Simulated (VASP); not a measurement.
# BeTe (F-43m) in VASP: single point with PBE

Aim: the single point of BeTe with PBE.

Everything below comes from runs of VASP 6.6.1. Logs are shortened: lines on timing, memory, paths and dates and some standing lists are left out, and cuts for length are marked.

## (1) The structure

The structure is cubic, space group F-43m (No. 216). The conventional cell has a = 5.484 Å, b = 5.484 Å, c = 5.484 Å, α = 90.00°, β = 90.00°, γ = 90.00°. Around Te (site symmetry -43m) lie 4 Be at 2.37 Å. Be (site symmetry -43m) is surrounded by 4 Te at 2.37 Å.

## (2) Single point, PBE

INCAR

```
ALGO = Normal ; EDIFF = 1E-6
ENCUT = 520 ; GGA = PE
ISIF = 2 ; ISMEAR = 0
LASPH = T ; LCHARG = T
LELF = T ; LREAL = F
LVHAR = T ; LWAVE = F
NBANDS = 11 ; NELM = 60
PREC = Accurate ; SIGMA = 0.01
```

KPOINTS

```
k-points
0
Gamma
  7 7 7
```

POSCAR

```
BeTe
1.0
    0.0000000000      2.7420182889      2.7420182889
    2.7420182889      0.0000000000      2.7420182889
    2.7420182889      2.7420182889      0.0000000000
Te Be
1 1
Direct
    0.7500000000      0.7500000000      0.7500000000
    0.0000000000      0.0000000000      0.0000000000
```

Potentials or basis: VASP PAW PBE potentials, release 64 (Te, Be).

The run is started by

```bash
> cat potpaw_PBE.64/Te/POTCAR potpaw_PBE.64/Be/POTCAR > POTCAR
> mpirun -np 1 vasp_std > vasp.out
```

OUTCAR:

```text
EDIFF = 1E-6
   ENCUT = 520
   GGA = PE
   ISIF = 2
   ISMEAR = 0
   LASPH = T
   LREAL = F
   NELM = 60
   PREC = Accurate

 ion  position               nearest neighbor table
   1  0.750  0.750  0.750-   2 2.37   2 2.37   2 2.37   2 2.37
   2  0.000  0.000  0.000-   1 2.37   1 2.37   1 2.37   1 2.37

  LATTYP: Found a face centered cubic cell.
 ALAT       =     5.4840365778

  Lattice vectors:

 A1 = (   0.0000000000,   2.7420182889,   2.7420182889)
 A2 = (   2.7420182889,   0.0000000000,   2.7420182889)
 A3 = (   2.7420182889,   2.7420182889,   0.0000000000)

Analysis of symmetry for initial positions (statically):
=====================================================================
 Subroutine PRICEL returns:
 Original cell was already a primitive cell.

 Routine SETGRP: Setting up the symmetry group for a
 face centered cubic supercell.

 Subroutine GETGRP returns: Found 24 space group operations
 (whereof 24 operations were pure point group operations)
 out of a pool of 48 trial point group operations.

The static configuration has the point symmetry T_d .

Analysis of symmetry for dynamics (positions and initial velocities):
=====================================================================
 Subroutine PRICEL returns:
 Original cell was already a primitive cell.

 Routine SETGRP: Setting up the symmetry group for a
 face centered cubic supercell.

 Subroutine GETGRP returns: Found 24 space group operations
 (whereof 24 operations were pure point group operations)
 out of a pool of 48 trial point group operations.

The dynamic configuration has the point symmetry T_d .

 Subroutine INISYM returns: Found 24 space group operations
 (whereof 24 operations are pure point group operations),
 and found     1 'primitive' translations

----------------------------------------------------------------------------------------

                                     Primitive cell

  volume of cell :      41.2326

  direct lattice vectors                    reciprocal lattice vectors
     0.000000000  2.742018289  2.742018289    -0.182347434  0.182347434  0.182347434
     2.742018289  0.000000000  2.742018289     0.182347434 -0.182347434  0.182347434
     2.742018289  2.742018289  0.000000000     0.182347434  0.182347434 -0.182347434

  length of vectors
     3.877799452  3.877799452  3.877799452     0.315835021  0.315835021  0.315835021

  position of ions in fractional coordinates (direct lattice)
     0.750000000  0.750000000  0.750000000
     0.000000000  0.000000000  0.000000000

  ion indices of the primitive-cell ions
   primitive index   ion index
                 1           1
                 2           2

----------------------------------------------------------------------------------------

 KPOINTS: k-points

Automatic generation of k-mesh.
 Grid dimensions read from file:
 generate k-points for:    7    7    7

 Generating k-lattice:

  Cartesian coordinates                     Fractional coordinates (reciprocal lattice)
    -0.026049633  0.026049633  0.026049633     0.142857143  0.000000000  0.000000000
     0.026049633 -0.026049633  0.026049633     0.000000000  0.142857143  0.000000000
     0.026049633  0.026049633 -0.026049633     0.000000000  0.000000000  0.142857143

  Length of vectors
     0.045119289  0.045119289  0.045119289

  Shift w.r.t. Gamma in fractional coordinates (k-lattice)
     0.000000000  0.000000000  0.000000000

 Subroutine IBZKPT returns following result:
 ===========================================

 Found     20 irreducible k-points:

 Following reciprocal coordinates:
            Coordinates               Weight
  0.000000  0.000000  0.000000      1.000000
  0.142857  0.000000  0.000000      8.000000
  0.285714  0.000000  0.000000      8.000000
  0.428571  0.000000  0.000000      8.000000
  0.142857  0.142857  0.000000      6.000000
  0.285714  0.142857  0.000000     24.000000
[... 12 lines left out ...]
 -0.428571  0.428571  0.142857     24.000000
 -0.285714  0.428571  0.142857     24.000000
   k-points           NKPTS =     20   k-points in BZ     NKDIM =     20   number of bands    NBANDS=     11
   number of dos      NEDOS =    301   number of ions     NIONS =      2
   total plane-waves  NPLWV =  27000
   dimension x,y,z NGX =    30 NGY =   30 NGZ =   30
   dimension x,y,z NGXF=    60 NGYF=   60 NGZF=   60
   ions per type =               1   1
   NGX,Y,Z   is equivalent  to a cutoff of  12.86, 12.86, 12.86 a.u.
   NGXF,Y,Z  is equivalent  to a cutoff of  25.72, 25.72, 25.72 a.u.
 SYSTEM =  unknown system
   PREC   = accura    normal or accurate (medium, high low for compatibility)
   ISTART =      0    job   : 0-new  1-cont  2-samecut
   ICHARG =      2    charge: 1-file 2-atom 10-const
   ISPIN  =      1    spin polarized calculation?
   LNONCOLLINEAR =      F non collinear calculations
   LSORBIT =      F    spin-orbit coupling
   LASPH  =      T    aspherical Exc in radial PAW
   ENCUT  =  520.0 eV  38.22 Ry    6.18 a.u.   7.21  7.21  7.21*2*pi/ulx,y,z
   NELM   =     60;   NELMIN=  2; NELMDL= -5     # of ELM steps
   EDIFF  = 0.1E-05   stopping-criterion for ELM
   LREAL  =      F    real-space projection
   EDIFFG = 0.1E-04   stopping-criterion for IOM
   NSW    =      0    number of steps for IOM
   IBRION =     -1    ionic relax: 0-MD 1-quasi-New 2-CG
   NFREE  =      0    steps in history (QN), initial steepest desc. (CG)
   ISIF   =      2    stress and relaxation
   ISYM   =      2    0-nonsym 1-usesym 2-fastsym
   POTIM  = 0.5000    time-step for ionic-motion
   TEBEG  =    0.0;   TEEND  =   0.0 temperature during run
   PSTRESS=    0.0 pullay stress
   NELECT =       8.0000    total number of electrons
   NUPDOWN=      -1.0000    fix difference up-down
   EMIN   =  10.00;   EMAX   =-10.00  energy-range for DOS
   EFERMI =   0.00;   METHOD = LEGACY
   ISMEAR =     0;   SIGMA  =   0.01  broadening in eV -4-tet -1-fermi 0-gaus
   EFERMI_NEDOS =   21; number of points for ismear=-14 and -15
   IALGO  =     38    algorithm
   IMIX   =      4    mixing-type and parameters
     AMIX     =   0.40;   BMIX     =  1.00
     AMIX_MAG =   1.60;   BMIX_MAG =  1.00
  volume/ion in A,a.u.               =      20.62       139.13
  Fermi-wavevector in a.u.,A,eV,Ry     =   0.947744  1.790977 12.221013  0.898219
  Thomas-Fermi vector in A             =   2.075867
   LORBIT       =      0    0 simple, 1 ext, 2 COOP (PROOUT), +10 PAW based schemes
   GGA     = PE    functional components
   LHFCALC =     F    Hartree Fock is set to
   AEXX    =    0.0000 exact exchange contribution
   IVDW    =     0    specifies the selected vdW correction
   LEPSILON=     F    determine dielectric tensor
   LRPA    =     F    only Hartree local field effects (RPA)
 non-spin polarized calculation
 Gauss-broadening in eV      SIGMA  =   0.01
  energy-cutoff  :      520.00
  volume of cell :       41.23
 maximum number of plane-waves:      1122
 NGX is ok and might be reduce to    30
   NGX = 15   NGY = 15   NGZ = 15

 number of electron       8.0000000 magnetization

 Free energy of the ion-electron system (eV)
  ---------------------------------------------------
  ext. energy  EPLUGINS =         0.00000000
  ---------------------------------------------------
  free energy    TOTEN  =        -7.53846618 eV

  energy without entropy =       -7.53846618  energy(sigma->0) =       -7.53846618

 E-fermi :   6.1417     XC(G=0):  -9.3821

 val. band max:        6.0301915896   @ k =   0.0000   0.0000   0.0000
 cond. band min:       7.8601536663   @ k =   0.4286   0.4286   0.0000
 fundamental gap:      1.8299620767
 Fermi energy:         6.1417216224

 k-point     1 :       0.0000    0.0000    0.0000
  band No.  band energies     occupation
      1      -6.8246      2.00000
      2       6.0302      2.00000
      3       6.0302      2.00000
      4       6.0302      2.00000
      5       9.5620      0.00000
      6       9.5620      0.00000
      7       9.5620      0.00000
      8      10.4559      0.00000
      9      14.4540      0.00000
     10      16.4408      0.00000
     11      16.4408      0.00000

 k-point     2 :       0.1429    0.0000    0.0000
  band No.  band energies     occupation
      1      -6.6095      2.00000
      2       4.2931      2.00000
      3       5.6884      2.00000
      4       5.6884      2.00000
      5       9.6647      0.00000
      6      10.0417      0.00000
      7      10.0417      0.00000
      8      11.9300      0.00000
      9      14.9620      0.00000
     10      15.2819      0.00000
     11      15.2819      0.00000

 k-point     3 :       0.2857    0.0000    0.0000
  band No.  band energies     occupation
      1      -6.0280      2.00000
      2       1.8549      2.00000
      3       5.1344      2.00000
      4       5.1344      2.00000
      5       9.4736      0.00000
      6      10.5924      0.00000
      7      10.5924      0.00000
      8      13.7542      0.00000
      9      15.3184      0.00000
     10      15.3184      0.00000
     11      15.3740      0.00000

 k-point     4 :       0.4286    0.0000    0.0000
  band No.  band energies     occupation
      1      -5.3866      2.00000
      2       0.2006      2.00000
      3       4.7989      2.00000
      4       4.7989      2.00000
      5       9.3418      0.00000
      6      10.5944      0.00000
      7      10.5944      0.00000
      8      13.8387      0.00000
      9      16.8743      0.00000
     10      17.0635      0.00000
     11      17.0635      0.00000
[... 183 lines left out ...]
 k-point    18 :      -0.4286    0.2857    0.1429
  band No.  band energies     occupation
      1      -5.0142      2.00000
      2       0.7281      2.00000
      3       2.5634      2.00000
      4       3.7364      2.00000
      5      10.2223      0.00000
      6      10.7592      0.00000
      7      12.5188      0.00000
      8      13.7988      0.00000
      9      15.3454      0.00000
     10      17.3734      0.00000
     11      18.7330      0.00000

 k-point    19 :      -0.4286    0.4286    0.1429
  band No.  band energies     occupation
      1      -4.7999      2.00000
      2       0.8779      2.00000
      3       2.4733      2.00000
      4       2.8774      2.00000
      5       9.3009      0.00000
      6      10.0089      0.00000
      7      13.2429      0.00000
      8      15.1604      0.00000
      9      16.7268      0.00000
     10      18.3967      0.00000
     11      19.5046      0.00000

 k-point    20 :      -0.2857    0.4286    0.1429
  band No.  band energies     occupation
      1      -4.7054      2.00000
      2       1.0206      2.00000
      3       1.6997      2.00000
      4       2.9899      2.00000
      5       9.9491      0.00000
      6      12.0399      0.00000
      7      12.4897      0.00000
      8      13.0855      0.00000
      9      16.2392      0.00000
     10      17.7253      0.00000
     11      19.6537      0.00000

------------------------ aborting loop because EDIFF is reached ----------------------------------------

  FORCE on cell =-STRESS in cart. coord.  units (eV):
  Direction    XX          YY          ZZ          XY          YZ          ZX
  --------------------------------------------------------------------------------------
  -------------------------------------------------------------------------------------
  Total        1.7626658      1.7626658      1.7626658     -0.0000000     -0.0000000     -0.0000000
  in kB       68.4919487     68.4919487     68.4919487     -0.0000000     -0.0000000     -0.0000000
  external PRESSURE =      68.4919487 kB  Pullay stress =       0.0000000 kB

 VOLUME and BASIS-vectors are now :
 -----------------------------------------------------------------------------
  energy-cutoff  :      520.00
  volume of cell :       41.23
      direct lattice vectors                 reciprocal lattice vectors
     0.000000000  2.742018289  2.742018289    -0.182347434  0.182347434  0.182347434
     2.742018289  0.000000000  2.742018289     0.182347434 -0.182347434  0.182347434
     2.742018289  2.742018289  0.000000000     0.182347434  0.182347434 -0.182347434

 POSITION                                       TOTAL-FORCE (eV/Angst)
 -----------------------------------------------------------------------------------
      4.11303      4.11303      4.11303         0.000000      0.000000     -0.000000
      0.00000      0.00000      0.00000        -0.000000     -0.000000      0.000000
 -----------------------------------------------------------------------------------
    total drift:                               -0.000000     -0.000000     -0.000000

  FREE ENERGIE OF THE ION-ELECTRON SYSTEM (eV)
  ---------------------------------------------------
  free  energy   TOTEN  =        -7.5384661788 eV

  energy  without entropy=       -7.5384661788  energy(sigma->0) =       -7.53846618
```

It took 6 s on 1 thread of AMD EPYC 9R45 (Zen 5), shared host; peak memory 0.14 GiB.

Results:

- Free energy: -7.5385 eV
- Pressure: 6.8 GPa
- Band gap on the k mesh: 1.83 eV, indirect (least direct gap 3.53 eV)

Caveat: spin-orbit coupling is left out, which moves the levels of the heavy elements; an odd mesh through Γ misses points on the zone boundary, where band edges often lie.
